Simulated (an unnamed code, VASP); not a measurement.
# LiHg in two plane-wave programs, part 2 of 2

One calculation is typed for both programs; each brings its own data sets. How far apart do they land? The cell is taken from a series of runs on this material, whose earlier steps may have relaxed, scaled, displaced or heated it; both programs get it as it stands.

VASP 6.6.1 and the unnamed code.

So far: The starting structure; VASP: relaxation of cell and atoms, PBEsol.

## (3) the unnamed code: relaxation of cell and atoms, PBEsol

Level of this step: the unnamed code beside VASP: Kohn-Sham DFT, plane waves, PBEsol (unnamed code).

The unnamed code runs on its default PAW (the set named soft_2) files.

The same cell, functional, mesh and smearing now go to the unnamed code, which takes its cutoff from its data sets.

File input.yaml:

```yaml
crystal:
  lattice:
    - [3.287, 0.0, 0.0]
    - [0.0, 3.287, 0.0]
    - [0.0, 0.0, 3.287]
  atoms:
    - { symbol: Li, position: [0.0, 0.0, 0.0] }
    - { symbol: Hg, position: [0.5, 0.5, 0.5] }
kpoints:
  mp_grid: { grid: [10, 10, 10] }
hamiltonian:
  xc: pbesol
scf:
  occupations: { method: gaussian, width: 0.1 }
output:
  forces: true
  stress: true
  eigenvalues: true
  write_density: true
  write_potential: true
  elf: true
  volumetric_format: npy
relax:
  adjacent_minimum: "off"
  f_tol: 0.005
  max_steps: 80
  cell: { stress_tol: 0.05 }
```

On the command line:

```
$ dft run input.yaml --threads 8 --pin off --max-ram 20480MiB --backend cpu --events-out ev --progress --plain --runs-dir out
```

Numbers of over 12 decimals in the logs are rounded to 6 here.

What it wrote:

```text
Engine: dft, aarch64-unknown-linux-gnu
Pseudopotentials: kind: paw
Pseudopotential: Li, paw, valence charge 3, recommended cutoff 420 eV (normal), Li.paw
Pseudopotential: Hg, paw, valence charge 20, recommended cutoff 420 eV (normal), Hg.paw
Functional definition: PBEsol
  exchange = pbesol_x
  correlation = pbesol_c
Crystal: 2 atoms, lattice volume = 35.514 Å³
Basis set: ecut = 420 eV, 739 PW (Γ), exchange–correlation on 48×48×48 points (8 copies of the dense FFT grid, shifted against one another)
Bands: 16, of which v1, the nominal top of the filled ones, is band 12 counted from 1 (11 counted from 0)
Symmetry: 48 space group operations
Space group: Pm-3m (ITA 221), of the structure as read, at distance tolerance 3.3e-5 Å
k-points: 56 of 1000
Non-local potential: Li, projectors of the file, l = 0: 3, l = 1: 2, l = 2: 1
Non-local potential: Hg, projectors of the file, l = 0: 3, l = 1: 2, l = 2: 2, l = 3: 1
PAW form: soft (Blöchl's): semilocal exchange-correlation on the pseudo side does not see the compensation charge
PAW frozen core: Hg, regenerated for the run's functional, and the local potential with it (the file was generated under x = pbe(κ = 0.804, μ = 0.219515), c = pbe(β = 0.066725))
PAW one-centre angular grid: Li, 110 points (default); XC on 64 Gauss nodes
PAW one-centre angular grid: Hg, 590 points (default); XC on 64 Gauss nodes
Initial density: superposition of atomic densities (neutral atoms: chi_scale 0, normalization atom), corrected by the library's trained network
Initial wavefunctions: pseudopotential atomic-orbital guess
Functional: x = pbesol(κ = 0.804, μ = 0.123457), c = pbesol(β = 0.046)
SCF iter   1: F=—  HF=-13871.876874 eV  |F-HF|=—  |Δ(HF+E_count)|=         —  Δρ=3.29e-3  dr2=3.84e-3  ethr=1.77e-3  ⟨swp⟩=5.5  Hψ=4113  notcnv=0
preconditioner: auto → none  [insulator: Δε(μ)=0.267 eV  Ē_g=12.846 eV  σ=0.100 eV  W_gap=0.76  n_scr=6 (ndim 8)  ℏωp=22.5 eV  f_vac=0.000  D(μ)=0.45/eV (n_scr^D=0)  ε∞_Penn≈4.1]
SCF iter   2: F=—  HF=-13871.875599 eV  |F-HF|=—  |Δ(HF+E_count)|=   1.27e-3  Δρ=1.33e-3  dr2=4.10e-4  ethr=1.67e-5  ⟨swp⟩=2.0  Hψ=1758  notcnv=0
SCF iter   3: F=—  HF=-13871.875356 eV  |F-HF|=—  |Δ(HF+E_count)|=   2.43e-4  Δρ=4.46e-4  dr2=4.83e-5  ethr=1.78e-6  ⟨swp⟩=2.0  Hψ=1458  notcnv=0
SCF iter   4: F=—  HF=-13871.875317 eV  |F-HF|=—  |Δ(HF+E_count)|=   3.91e-5  Δρ=1.94e-4  dr2=9.62e-6  ethr=2.10e-7  ⟨swp⟩=2.0  Hψ=926  notcnv=0
SCF iter   5: F=—  HF=-13871.875310 eV  |F-HF|=—  |Δ(HF+E_count)|=   6.40e-6  Δρ=3.86e-5  dr2=3.57e-7  ethr=4.18e-8  ⟨swp⟩=2.5  Hψ=1209  notcnv=0
SCF iter   6: F=-13871.875310 eV  HF=-13871.875310 eV  |F-HF|=4.88e-9  |Δ(HF+E_count)|=   2.70e-7  Δρ=4.28e-6  dr2=4.51e-9  ethr=4.35e-10  ⟨swp⟩=8.8  Hψ=5311  notcnv=0
SCF 1 converged in 6 iterations: F = -13871.875310 eV  dr2 = 4.51e-9
  greatest PAW one-centre occupation: 1.000 electrons in one spin orbital (limit 2), on the Hg atom at site 1 (counted from 0), in its partial waves of l = 0
relax step   1: F+E_penalty+E_count = -13871.87531012 eV  Δ(F+E_penalty+E_count) = +0.000e0 eV  max|allowed force component| = 2.183e-29 eV/Å  Δτ_max = 0.0000 Å  P = -1.249 GPa  Ω = 35.514 Å³  (6 SCF iters, dr2 threshold 1.00e-7 eV, accepted)
[...]
relax step   2: F+E_penalty+E_count = -13871.87957848 eV  Δ(F+E_penalty+E_count) = -4.268e-3 eV  max|allowed force component| = 7.514e-29 eV/Å  Δτ_max = 0.0000 Å  P = +0.548 GPa  Ω = 33.931 Å³  energy of the carried Pulay correction = +3.058e-4 eV  (5 SCF iters, dr2 threshold 2.00e-7 eV, accepted)
[...]
relax step   3: F+E_penalty+E_count = -13871.88020974 eV  Δ(F+E_penalty+E_count) = -6.313e-4 eV  max|allowed force component| = 3.160e-30 eV/Å  Δτ_max = 0.0000 Å  P = -0.044 GPa  Ω = 34.399 Å³  energy of the carried Pulay correction = +2.140e-4 eV  (4 SCF iters, dr2 threshold 2.00e-7 eV, accepted)
[...]
relax step   4: F+E_penalty+E_count = -13871.87998316 eV  Δ(F+E_penalty+E_count) = +2.266e-4 eV  max|allowed force component| = 7.359e-30 eV/Å  Δτ_max = 0.0000 Å  P = -0.042 GPa  Ω = 34.399 Å³  stress off target by 4.25e-2 GPa  SCF on the basis re-selected at this cell (its energy is not comparable with the rows above)  (5 SCF iters)
basis re-selected at this cell: Δ(F+E_penalty+E_count) = +2.266e-4 eV, ΔP = +0.002 GPa vs the last step (what re-selecting the basis moved, of the pressure what is left beyond the Pulay correction that the steps carried, after the strain that the cell walked since its last selection, with what the two solves' SCF thresholds leave and, on support functions, any second-order correction that the steps lacked; it is no m [...]
SCF converged after 5 iterations
Free energy (F): -13871.879983 eV
Harris-Foulkes:  -13871.879983 eV  (|F-HF|=3.64e-12)
Internal energy: -13871.877811 eV  (E = F + TS)
E sigma→0 (E₀):  -13871.878897 eV
Entropy (-TS):   -0.002173 eV (-1.086 meV/atom)
Fermi energy:    11.599097 eV
--- Per-component energies (eV) ---
  E_band       = -522.176912
  E_kinetic    = 626.781294
  E_local      = -2957.447192  (includes V_loc(G=0)·N_el)
  E_nonlocal   = 41.316137
  E_hartree    = 1249.374518
  E_xc         = -230.690937
  E_vxc        = -276.971631  (∫ρ·V_xc dr)
  E_paw        = -9819.467395  (= ΣΔE_a)
  E_vpaw       = -454.605339  (= ΣTr[D̂ρ^β])
  E_aug_tail   = 0.000883  (compensation charges beyond the density's cutoff)
  E_ewald      = -2782.073771
  E_core_change = 0.328651  (= ΣΔE_core)
  E_smearing   = -0.002173  (= −TS)
  E_closure    = 0.000000  (closes the sum)
  Σ components = -13871.879983   (vs F -13871.879983, Δ=0.00e0)
--- Forces (eV/Å), atoms counted from 1 ---
  atom   1  Li    -0.00000000     0.00000000     0.00000000
  atom   2  Hg    -0.00000000    -0.00000000     0.00000000
  max |Σ_I F_I| component: 1.47e-29 eV/Å
--- Stress (GPa, compression-positive) ---
       -0.042482       0.000000       0.000000
        0.000000      -0.042482       0.000000
        0.000000       0.000000      -0.042482
  P = ⅓ Tr σ = -0.0425 GPa (-0.425 kbar)
--- Band table (eV; the first three rows and the last of 56) ---
  k-point 0: bands = [... 8 lower, 4.8188, 4.8188, 4.8188, 16.7966, 16.7966, 16.7966, 22.0344, 22.0344]
  k-point 1: bands = [... 8 lower, 4.7708, 4.7708, 4.8230, 15.8148, 17.0151, 17.0151, 21.9964, 22.6443]
  k-point 2: bands = [... 8 lower, 4.6487, 4.6487, 4.8339, 13.9169, 17.6467, 17.6467, 21.8901, 22.7561]
  k-point 55: bands = [... 8 lower, 5.3176, 5.3176, 12.8671, 13.9940, 13.9940, 13.9940, 16.8814, 16.8814]
--- Relaxed structure (3 steps of the walk, 3 accepted, 1 SCFs on fresh bases) ---
  F+E_penalty+E_count = -13871.87998316 eV   max|allowed force component| = 7.359e-30 eV/Å   (the final SCF, on the basis selected at the relaxed cell)
  cell:  # Å, volume = 34.3986 Å³
    - [3.252223, 0, 0]
    - [0.0, 3.252223, 0]
    - [0, 0, 3.252223]
  atoms:
    - { symbol: Li, position: [0, 0, 0] }
    - { symbol: Hg, position: [0.5, 0.5, 0.5] }
```

It took 1.4 s on 8 threads of Arm Neoverse V2, shared host; peak memory 0.35 GiB.

The column dr2 measures how far the density is from self-consistency, as an energy; F and HF (Harris–Foulkes) agree once it is small.

## (4) Side by side

Known differences besides the potentials themselves: the data sets hold 23 valence electrons in the unnamed code (on its default PAW (the set named soft_2) files) and 15 in VASP; the cutoff is 420 eV in the unnamed code and 600 eV in VASP; the unnamed code makes its cores anew for this functional, VASP keeps those of its PBE data sets; the unnamed code adds a Pulay correction to the stress that steers its cell, VASP none. Total energies have different zeros and are not compared.

The two programs side by side:

| quantity | unnamed code | VASP | difference |
| --- | --- | --- | --- |
| volume (Å³) | 34.40 | 34.42 | -0.07 % |
| edge a after relaxation, in the typed setting (Å) | 3.252 | 3.253 | -0.02 % |

## (5) Outcome

| Item | Value |
| --- | --- |
| difference in volume (relaxation of cell and atoms, PBEsol) | -0.067 % |

What this shows: The difference in volume is -0.067 % (relaxation of cell and atoms, PBEsol), within the 1.2 % picked in this series as the mark of a large difference, as far as the stopping tolerances let one tell. The data sets hold unlike numbers of valence electrons (23 in the unnamed code and 15 in VASP), so part of the differences may come from the potentials. Such differences can come from data sets, numerical settings and the points named under the comparisons, not from the functional's error against experiment.

[Lines on the potential files, build, host, timing and source positions are cut from VASP's logs without a mark.]

[Logs are printed without paths, hosts, clocks, repeated set-up lines and the standing remarks that a program may print on its own settings, such as how far it seeks lower states.]

[Hosts, paths, dates, database ids (printed as entryN), source tags and the programs' standing remarks are cut or masked in the printed files.]

[VASP runs that did not converge can be left out without a line of their own.]
